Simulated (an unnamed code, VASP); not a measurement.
## Be (Beryllium): VASP beside the unnamed code

One calculation is typed for both programs; each brings its own data sets. How far apart do they land? The cell is taken from a series of runs on this material, whose earlier steps may have relaxed, scaled, displaced or heated it; both programs get it as it stands.

Program: the unnamed code. Level of theory: plane waves, with VASP 6.6.1 beside it; r2SCAN. Results are calculated unless marked as measured.

### Step 1. The starting structure

It takes space group P6_3/mmc (No. 194, hexagonal). Conventional cell: a = 2.259 Å, b = 2.259 Å, c = 3.575 Å, α = 90.00°, β = 90.00°, γ = 120.00°. Be has 12 Be at 2.21 to 2.26 Å nearest.

### Step 2. The unnamed code: relaxation of cell and atoms, r2SCAN

The unnamed code runs on its PAW soft_1 files.

The relaxed volume is the usual yardstick between codes: in a stiff, nearly cubic crystal its relative difference is about their pressure difference at one cell divided by the bulk modulus.

File input.yaml:

```yaml
crystal:
  lattice:
    - [2.2587267809, 0.0, 0.0]
    - [-1.1293633905, 1.9561147725, 0.0]
    - [0.0, 0.0, 3.5754851487]
  atoms:
    - { symbol: Be, position: [0.3333333333, 0.6666666667, 0.25] }
    - { symbol: Be, position: [0.6666666667, 0.3333333333, 0.75] }
kpoints:
  mp_grid: { grid: [15, 15, 8] }
hamiltonian:
  xc: r2scan
  pseudopotentials: { kind: paw, paw: { folder: soft_1 } }
scf:
  occupations: { method: methfessel_paxton, width: 0.2 }
output:
  forces: true
  stress: true
  eigenvalues: true
relax:
  adjacent_minimum: "off"
  f_tol: 0.001
  max_steps: 60
  cell: { stress_tol: 0.01 }
```

Run with:

```
> dft run input.yaml --threads 16 --pin off --max-ram 92160MiB --backend cuda --events-out ev --progress --plain --runs-dir out --max-vram 78GiB
```

Numbers of over 12 decimals in the logs are rounded to 6 here.

Log:

```text
Engine: dft, aarch64-unknown-linux-gnu
Pseudopotentials: kind: paw
Pseudopotential: Be, paw, valence charge 2, recommended cutoff 500 eV (meta_gga), soft_1/Be.paw
Functional definition: r2SCAN
  parameter k0 = 0.174
  parameter k1 = 0.065
  parameter a1 = 4.9479
  exchange = r2scan_x(k0 = k0, k1 = k1, a1 = a1)
  correlation = r2scan_c
[...]
Crystal: 2 atoms, lattice volume = 15.798 Å³
Basis set: ecut = 500 eV, 391 PW (Γ), exchange–correlation on 72×72×108 points (64 copies of the dense FFT grid, shifted against one another)
Bands: 6, of which v1, the nominal top of the filled ones, is band 2 counted from 1 (1 counted from 0)
Symmetry: 24 space group operations
Space group: P63/mmc (ITA 194), of the structure as read, at distance tolerance 2.5e-5 Å
k-points: 135 of 1800
Non-local potential: Be, projectors of the file, l = 0: 2, l = 1: 2, l = 2: 1
PAW form: soft (Blöchl's): semilocal exchange-correlation on the pseudo side does not see the compensation charge
PAW frozen core: Be, regenerated for the run's functional (the file was generated under x = pbe(κ = 0.804, μ = 0.219515), c = pbe(β = 0.066725))
PAW one-centre angular grid: Be, 302 points (default); XC on 224 Gauss nodes
Initial density: superposition of atomic densities (chi_scale 0.1, normalization cell)
Initial wavefunctions: pseudopotential atomic-orbital guess
[...]
Functional: x = r2scan, c = r2scan; τ floored in thin density (d = 2e-4 eV/Å³)
iter 1 solved again at ethr=5.49e-4 eV; its pass at ethr=3.10e-3 eV (dr2=2.20e-2 eV) is discarded
SCF iter   1: F=—  HF=-186.616322 eV  |F-HF|=—  |Δ(HF+E_count)|=         —  Δρ=1.40e-2  dr2=2.19e-2  dr2_τ=5.71e-2  ethr=5.49e-4  ⟨swp⟩=1.0  Hψ=8607  notcnv=0
preconditioner: auto → none  [metal: Δε(μ)=0.104 eV  Ē_g=13.766 eV  σ=0.200 eV  W_gap=0.39  n_scr=2 (ndim 8)  ℏωp=18.7 eV  f_vac=0.000  D(μ)=0.11/eV (n_scr^D=0)  sad-step TF]
SCF iter   2: F=—  HF=-186.666181 eV  |F-HF|=—  |Δ(HF+E_count)|=   4.99e-2  S|Δr|=    0.00e0  Δρ=8.54e-3  dr2=8.17e-3  dr2_τ=4.06e-4  ethr=5.48e-4  ⟨swp⟩=2.8  Hψ=1546  notcnv=0
[...]
SCF iter   6: F=-186.675895 eV  HF=-186.675895 eV  |F-HF|=1.51e-12  |Δ(HF+E_count)|=  3.66e-10  S|Δr|=    0.00e0  Δρ=1.89e-7  dr2=2.67e-12  dr2_τ=1.55e-12  ethr=2.13e-11  ⟨swp⟩=1.5  Hψ=2142  notcnv=0
SCF 1 converged in 6 iterations: F = -186.675895 eV  dr2 = 2.67e-12
  greatest PAW one-centre occupation: 0.362 electrons in one spin orbital (limit 2), on the Be atom at site 1 (counted from 0), in its partial waves of l = 0
relax step   1: F+E_penalty+E_count = -186.67589462 eV  Δ(F+E_penalty+E_count) = +0.000e0 eV  max|allowed force component| = 1.480e-16 eV/Å  Δτ_max = 0.0000 Å  P = -0.079 GPa  Ω = 15.798 Å³  (6 SCF iters, dr2 threshold 1.00e-7 eV, accepted)
[...]
relax step   2: F+E_penalty+E_count = -186.67591941 eV  Δ(F+E_penalty+E_count) = -2.479e-5 eV  max|allowed force component| = 2.498e-16 eV/Å  Δτ_max = 0.0000 Å  P = -0.039 GPa  Ω = 15.791 Å³  energy of the carried Pulay correction = +2.019e-7 eV  (3 SCF iters, dr2 threshold 1.82e-7 eV, accepted)
[...]
relax step   3: F+E_penalty+E_count = -186.67592002 eV  Δ(F+E_penalty+E_count) = -6.049e-7 eV  max|allowed force component| = 3.053e-16 eV/Å  Δτ_max = 0.0000 Å  P = -0.017 GPa  Ω = 15.788 Å³  energy of the carried Pulay correction = +2.866e-7 eV  (2 SCF iters, dr2 threshold 8.57e-9 eV, accepted)
[...]
relax step   4: F+E_penalty+E_count = -186.67592020 eV  Δ(F+E_penalty+E_count) = -1.883e-7 eV  max|allowed force component| = 2.220e-16 eV/Å  Δτ_max = 0.0000 Å  P = -0.000 GPa  Ω = 15.786 Å³  energy of the carried Pulay correction = +3.540e-7 eV  (2 SCF iters, dr2 threshold 1.27e-9 eV, accepted)
[...]
relax step   5: F+E_penalty+E_count = -186.67591995 eV  Δ(F+E_penalty+E_count) = +2.536e-7 eV  max|allowed force component| = 1.018e-16 eV/Å  Δτ_max = 0.0000 Å  P = -0.000 GPa  Ω = 15.786 Å³  stress off target by 4.30e-4 GPa  SCF on the basis re-selected at this cell (its energy is not comparable with the rows above)  (3 SCF iters)
basis re-selected at this cell: Δ(F+E_penalty+E_count) = +2.536e-7 eV, ΔP = -0.000 GPa vs the last step (what re-selecting the basis moved, of the pressure what is left beyond the Pulay correction that the steps carried, after the strain that the cell walked since its last selection, with what the two solves' SCF thresholds leave and, on support functions, any second-order correction that the steps lacked; it is no m [...]
SCF converged after 3 iterations
Stability not checked: this state was not tested for a lower state beside it, because cold or Methfessel-Paxton smearing, or corrected tetrahedra, fill the levels in a way that the test cannot read (fill_not_monotonic; see scf.lower_state_search)
Free energy (F): -186.675920 eV
Harris-Foulkes:  -186.675920 eV  (|F-HF|=1.14e-13)
Internal energy: -186.676841 eV  (E = F + TS)
E sigma→0 (E₀):  -186.676150 eV
Entropy (-TS):   0.000921 eV (0.460 meV/atom)
Fermi energy:    8.613731 eV
Step filling:    the computed levels leave a gap of 0.1627 eV = 0.8 smearing widths at the electron count; against every level under it full and every level over it empty, smearing changes F+E_penalty+E_count by +0.439 meV and its σ→0 estimate by +0.209 meV
--- Per-component energies (eV) ---
  E_band       = 11.167094
  E_kinetic    = 42.418935
  E_local      = 7.016528  (includes V_loc(G=0)·N_el)
  E_nonlocal   = 7.197193
  E_hartree    = 0.084553
  E_xc         = -38.977353
  E_vxc        = -44.518025  (∫ρ·V_xc dr)
  E_paw        = -120.852776  (= ΣΔE_a)
  E_vpaw       = -2.876037  (= ΣTr[D̂ρ^β])
  E_aug_tail   = -0.000000  (compensation charges beyond the density's cutoff)
  E_vtau       = 1.759393  (kinetic-family band-sum trace: ∫τ·v_τ [+ j·A + Jᵃ·Aᵃ] dr)
  E_ewald      = -83.539866
  E_core_change = -0.024054  (= ΣΔE_core)
  E_smearing   = 0.000921  (= −TS)
  E_closure    = 0.000000  (closes the sum)
  Σ components = -186.675920   (vs F -186.675920, Δ=0.00e0)
--- Forces (eV/Å), atoms counted from 1 ---
  atom   1  Be    -0.00000000     0.00000000     0.00000000
  atom   2  Be     0.00000000    -0.00000000    -0.00000000
  max |Σ_I F_I| component: 5.55e-17 eV/Å
--- Stress (GPa, compression-positive) ---
       -0.000430       0.000000       0.000000
        0.000000      -0.000430      -0.000000
        0.000000      -0.000000      -0.000359
  P = ⅓ Tr σ = -0.0004 GPa (-0.004 kbar)
--- Band table (eV; the first three rows and the last of 135) ---
  k-point 0: bands = ["-4.0108", "3.4170", "9.1793", "25.7639", "25.7639", "28.7791"]
  k-point 1: bands = ["-3.8654", "2.6099", "10.3204", "25.8966", "25.8966", "28.7431"]
  k-point 2: bands = ["-3.4291", "1.0882", "12.8366", "26.2802", "26.2802", "26.7064"]
  k-point 134: bands = ["7.1033", "7.1033", "8.5597", "8.5597", "14.9133", "14.9133"]
--- Relaxed structure (4 steps of the walk, 4 accepted, 1 SCFs on fresh bases) ---
  F+E_penalty+E_count = -186.67591995 eV   max|allowed force component| = 1.018e-16 eV/Å   (the final SCF, on the basis selected at the relaxed cell)
  cell:  # Å, volume = 15.7862 Å³
    - [2.257198, 2.8847976613299298e-11, 0]
    - [-1.128599, 1.954791, 0]
    - [0, 0, 3.577723]
  atoms:
    - { symbol: Be, position: [0.333333, 0.666667, 0.25] }
    - { symbol: Be, position: [0.666667, 0.333333, 0.75] }
```

It took 6.7 s on 1 × NVIDIA GB200 (shared by up to 2 runs) with 16 threads of Arm Neoverse V2, shared host; peak memory 1.1 GiB.

### Step 3. VASP: relaxation of cell and atoms, r2SCAN

The same cell, functional, mesh and smearing now go to VASP, with its own data sets.

Lines of VASP's logs that name or quote its potential files are left out.

File INCAR:

```
SYSTEM = Be
PREC = Accurate
ENCUT = 660
EDIFF = 1E-07
NELM = 120
ISMEAR = 1
SIGMA = 0.2
LREAL = .FALSE.
ALGO = Normal
METAGGA = R2SCAN
LASPH = .TRUE.
NBANDS = 8
LORBIT = 11
LWAVE = .FALSE.
LCHARG = .FALSE.
ISIF = 3
IBRION = 2
NSW = 80
EDIFFG = -0.005
GGA_COMPAT = .FALSE.
NELMIN = 4
LMIXTAU = .TRUE.
```

File POSCAR:

```
Be
1.0
    2.2587270000      0.0000000000      0.0000000000
   -1.1293630000      1.9561150000      0.0000000000
    0.0000000000      0.0000000000      3.5754850000
Be
2
Direct
    0.3333332938      0.6666665191      0.2500000000
    0.6666666272      0.3333331857      0.7500000000
```

File KPOINTS:

```
Automatic mesh
0
Gamma
15 15 8
0 0 0
```

The projector-augmented-wave data sets are Be (PBE family, release 64).

Run with:

```
> mpirun -np 1 vasp_std
```

Log:

```text
[banner, memory and clock lines left out]
running    1 mpi-ranks, on    1 nodes
 distrk:  each k-point on    1 cores,    1 groups
 distr:  one band on    1 cores,    1 groups

 POSCAR found type information on POSCAR Be
 POSCAR found :  1 types and       2 ions
|                                                                             |
|               ----> ADVICE to this user running VASP <----                  |
|                                                                             |
|     You enforced a specific xc type in the INCAR file but a different       |
|     [... a line on the potential file left out ...]
|     I HOPE YOU KNOW WHAT YOU ARE DOING!                                     |
|                                                                             |

 LDA part: xc-table for (None), standard interpolation
 POSCAR, INCAR and KPOINTS ok, starting setup
 FFT: planning ... GRIDC
 FFT: planning ... GRID_SOFT
 FFT: planning ... GRID
 WAVECAR not read
 entering main loop
       N       E                     dE             d eps       ncg     rms          rms(c)
DAV:   1    -0.313772597036E+01   -0.31377E+01   -0.22288E+03  2168   0.524E+02
DAV:   2    -0.894071560724E+01   -0.58030E+01   -0.55067E+01  3384   0.639E+01
DAV:   3    -0.896280932158E+01   -0.22094E-01   -0.22091E-01  2488   0.351E+00
DAV:   4    -0.896282248898E+01   -0.13167E-04   -0.13167E-04  3184   0.945E-02
DAV:   5    -0.896282249073E+01   -0.17544E-08   -0.21539E-08  2472   0.748E-04    0.130E+00
DAV:   6    -0.868178183145E+01    0.28104E+00   -0.96112E-02  2504   0.236E+00    0.760E-01
DAV:   7    -0.866110755799E+01    0.20674E-01   -0.14907E-02  2432   0.101E+00    0.134E-01
DAV:   8    -0.868262563612E+01   -0.21518E-01   -0.83624E-03  2712   0.727E-01    0.118E-02
DAV:   9    -0.868115950790E+01    0.14661E-02   -0.20097E-04  2216   0.124E-01    0.111E-02
DAV:  10    -0.868095225902E+01    0.20725E-03   -0.19851E-05  2208   0.368E-02    0.663E-03
DAV:  11    -0.868092835576E+01    0.23903E-04   -0.89512E-06  2424   0.177E-02    0.184E-03
DAV:  12    -0.868093232561E+01   -0.39698E-05   -0.30629E-06  2416   0.167E-02    0.168E-04
DAV:  13    -0.868093326565E+01   -0.94004E-06   -0.97313E-09  2272   0.917E-04    0.731E-05
DAV:  14    -0.868093261285E+01    0.65279E-06   -0.72160E-09  1104   0.495E-04    0.354E-05
DAV:  15    -0.868093297972E+01   -0.36686E-06   -0.16477E-09  1080   0.289E-04    0.598E-06
DAV:  16    -0.868093295812E+01    0.21599E-07   -0.35025E-11  1080   0.677E-05
   1 F= -.86809330E+01 E0= -.86812403E+01  d E =-.868093E+01
 curvature:   0.00 expect dE= 0.000E+00 dE for cont linesearch  0.000E+00
 trial: gam= 0.00000 g(F)=  0.111E-46 g(S)=  0.834E-04 ort = 0.000E+00 (trialstep = 0.100E+01)
 search vector abs. value=  0.834E-04
 bond charge predicted
       N       E                     dE             d eps       ncg     rms          rms(c)
DAV:   1    -0.868097494240E+01   -0.41963E-04   -0.34534E-04  2696   0.110E-01    0.705E-03
DAV:   2    -0.868097441076E+01    0.53164E-06   -0.25032E-06  2472   0.125E-02    0.441E-03
DAV:   3    -0.868097258071E+01    0.18301E-05   -0.30175E-07  2512   0.555E-03    0.131E-04
DAV:   4    -0.868097305700E+01   -0.47630E-06   -0.11333E-07  2480   0.284E-03    0.832E-05
DAV:   5    -0.868097292852E+01    0.12848E-06   -0.29636E-09  1080   0.520E-04    0.488E-05
DAV:   6    -0.868097299942E+01   -0.70902E-07   -0.94638E-10  1080   0.251E-04
   2 F= -.86809730E+01 E0= -.86812838E+01  d E =-.400413E-04
 trial-energy change:   -0.000040  1 .order   -0.000042   -0.000083   -0.000000
 step:   1.0043(harm=  1.0037)  dis= 0.00000  next Energy=    -8.680973 (dE=-0.400E-04)
 reached required accuracy - stopping structural energy minimisation
```

Parts of OUTCAR (step 3):

```text
ion  position               nearest neighbor table
   1  0.333  0.667  0.250-   2 2.21   2 2.21   2 2.21   2 2.21   2 2.21   2 2.21
   2  0.667  0.333  0.750-   1 2.21   1 2.21   1 2.21   1 2.21   1 2.21   1 2.21

  LATTYP: Found a hexagonal cell.
 ALAT       =     2.2587270000
 C/A-ratio  =     1.5829646522

 Subroutine GETGRP returns: Found 24 space group operations
 (whereof 12 operations were pure point group operations)

The static configuration has the point symmetry D_3d.
 The point group associated with its full space group is D_6h.

 Found    135 irreducible k-points:

   k-points           NKPTS =    135   k-points in BZ     NKDIM =    135   number of bands    NBANDS=      8

   dimension x,y,z NGX =    20 NGY =   20 NGZ =   30
   dimension x,y,z NGXF=    40 NGYF=   40 NGZF=   60

   ENCUT  =  660.0 eV  48.51 Ry    6.96 a.u.   4.73  4.73  7.49*2*pi/ulx,y,z

   NELECT =       4.0000    total number of electrons

 k-points in reciprocal lattice and weights: Automatic mesh
   0.00000000  0.00000000  0.00000000       0.001
   0.06666667  0.00000000  0.00000000       0.003
   0.13333333  0.00000000  0.00000000       0.003
   0.20000000  0.00000000  0.00000000       0.003
   0.26666667  0.00000000  0.00000000       0.003
   0.33333333  0.00000000  0.00000000       0.003
   0.40000000  0.00000000  0.00000000       0.003
   0.46666667  0.00000000  0.00000000       0.003
   0.06666667  0.06666667  0.00000000       0.003
[...]
0.33333333  0.26666667  0.50000000       0.007
   0.33333333  0.33333333  0.50000000       0.001

 average (electrostatic) potential at core
       1 -33.2873       2 -33.2873

 E-fermi :   7.4995

 k-point     1 :       0.0000    0.0000    0.0000
  band No.  band energies     occupation
      1      -5.1132      2.00000
      2       2.3060      2.00000
      3       8.0632     -0.00050
      4      24.6024      0.00000
      5      24.6024      0.00000
      6      27.5967      0.00000
      7      27.5967      0.00000
    ...

 k-point     2 :       0.0667    0.0000    0.0000
  band No.  band energies     occupation
      1      -4.9745      2.00000
      2       2.4851      2.00000
      3       8.1116     -0.00013
      4      23.4128      0.00000
      5      23.7467      0.00000
      6      27.5934      0.00000
      7      28.0502      0.00000
    ...

 k-point     3 :       0.1333    0.0000    0.0000
  band No.  band energies     occupation
      1      -4.5581      2.00000
      2       3.0218      2.00000
      3       8.2433     -0.00000
      4      20.7549      0.00000
      5      22.2175      0.00000
      6      27.4464      0.00000
      7      28.2738      0.00000
    ...

  Total        0.0004884      0.0004884      0.0002510      0.0000000      0.0000000      0.0000000
  in kB        0.0494713      0.0494713      0.0254213      0.0000000      0.0000000      0.0000000
  external PRESSURE =       0.0414547 kB  Pullay stress =       0.0000000 kB

  energy-cutoff  :      660.00
  volume of cell :       15.82
      direct lattice vectors                 reciprocal lattice vectors
     2.258617791 -0.000000000  0.000000000     0.442748660  0.255620940 -0.000000000
    -1.129308395  1.956020422  0.000000000     0.000000000  0.511242106 -0.000000000
     0.000000000  0.000000000  3.580550835     0.000000000  0.000000000  0.279286637

 POSITION                                       TOTAL-FORCE (eV/Angst)
 -----------------------------------------------------------------------------------
      0.00000      1.30401      0.89514         0.000000     -0.000000      0.000000
      1.12931      0.65201      2.68541        -0.000000      0.000000      0.000000
 -----------------------------------------------------------------------------------
    total drift:                                0.000001     -0.000002      0.000001

  FREE ENERGIE OF THE ION-ELECTRON SYSTEM (eV)
  ---------------------------------------------------
  free  energy   TOTEN  =        -8.6809729994 eV

  energy  without entropy=       -8.6819054590  energy(sigma->0) =       -8.68128382

 reached required accuracy - stopping structural energy minimisation

 total charge
# of ion       s       p       d       tot
------------------------------------------
    1        0.407   0.765   0.000   1.172
    2        0.407   0.765   0.000   1.172
--------------------------------------------------
tot          0.814   1.530   0.000   2.344

[... 3 further parts left out ...]
```

### Step 4. Side by side

Known differences besides the potentials themselves: VASP keeps PBE cores, the unnamed code makes them for the functional; the cutoff is 500 eV in the unnamed code and 660 eV in VASP; the unnamed code adds a Pulay correction to the stress that steers its cell, VASP none. Total energies have different zeros and are not compared.

The two programs side by side:

| quantity | unnamed code | VASP | difference |
| --- | --- | --- | --- |
| volume (Å³) | 15.79 | 15.82 | -0.20 % |
| edge a after relaxation, in the typed setting (Å) | 2.257 | 2.259 | -0.06 % |
| edge c after relaxation, in the typed setting (Å) | 3.578 | 3.581 | -0.08 % |

### Step 5. Outcome

```
difference in volume (relaxation of cell and atoms, r2SCAN) : -0.20 %
```

What this shows: The difference in volume is -0.20 % (relaxation of cell and atoms, r2SCAN), within the 1.2 % picked in this series as the mark of a large difference, as far as the stopping tolerances let one tell. 1 further pair of this series is not shown here. How closely two codes agree says nothing of how well the functional describes the real material.

[Lines on the potential files, build, host, timing and source positions are cut from VASP's logs without a mark.]

[Logs are printed without paths, hosts, clocks, repeated set-up lines and the standing remarks that a program may print on its own settings, such as how far it seeks lower states.]

[Hosts, paths, dates, database ids (printed as entryN), source tags and the programs' standing remarks are cut or masked in the printed files.]

[VASP runs that did not converge can be left out without a line of their own.]
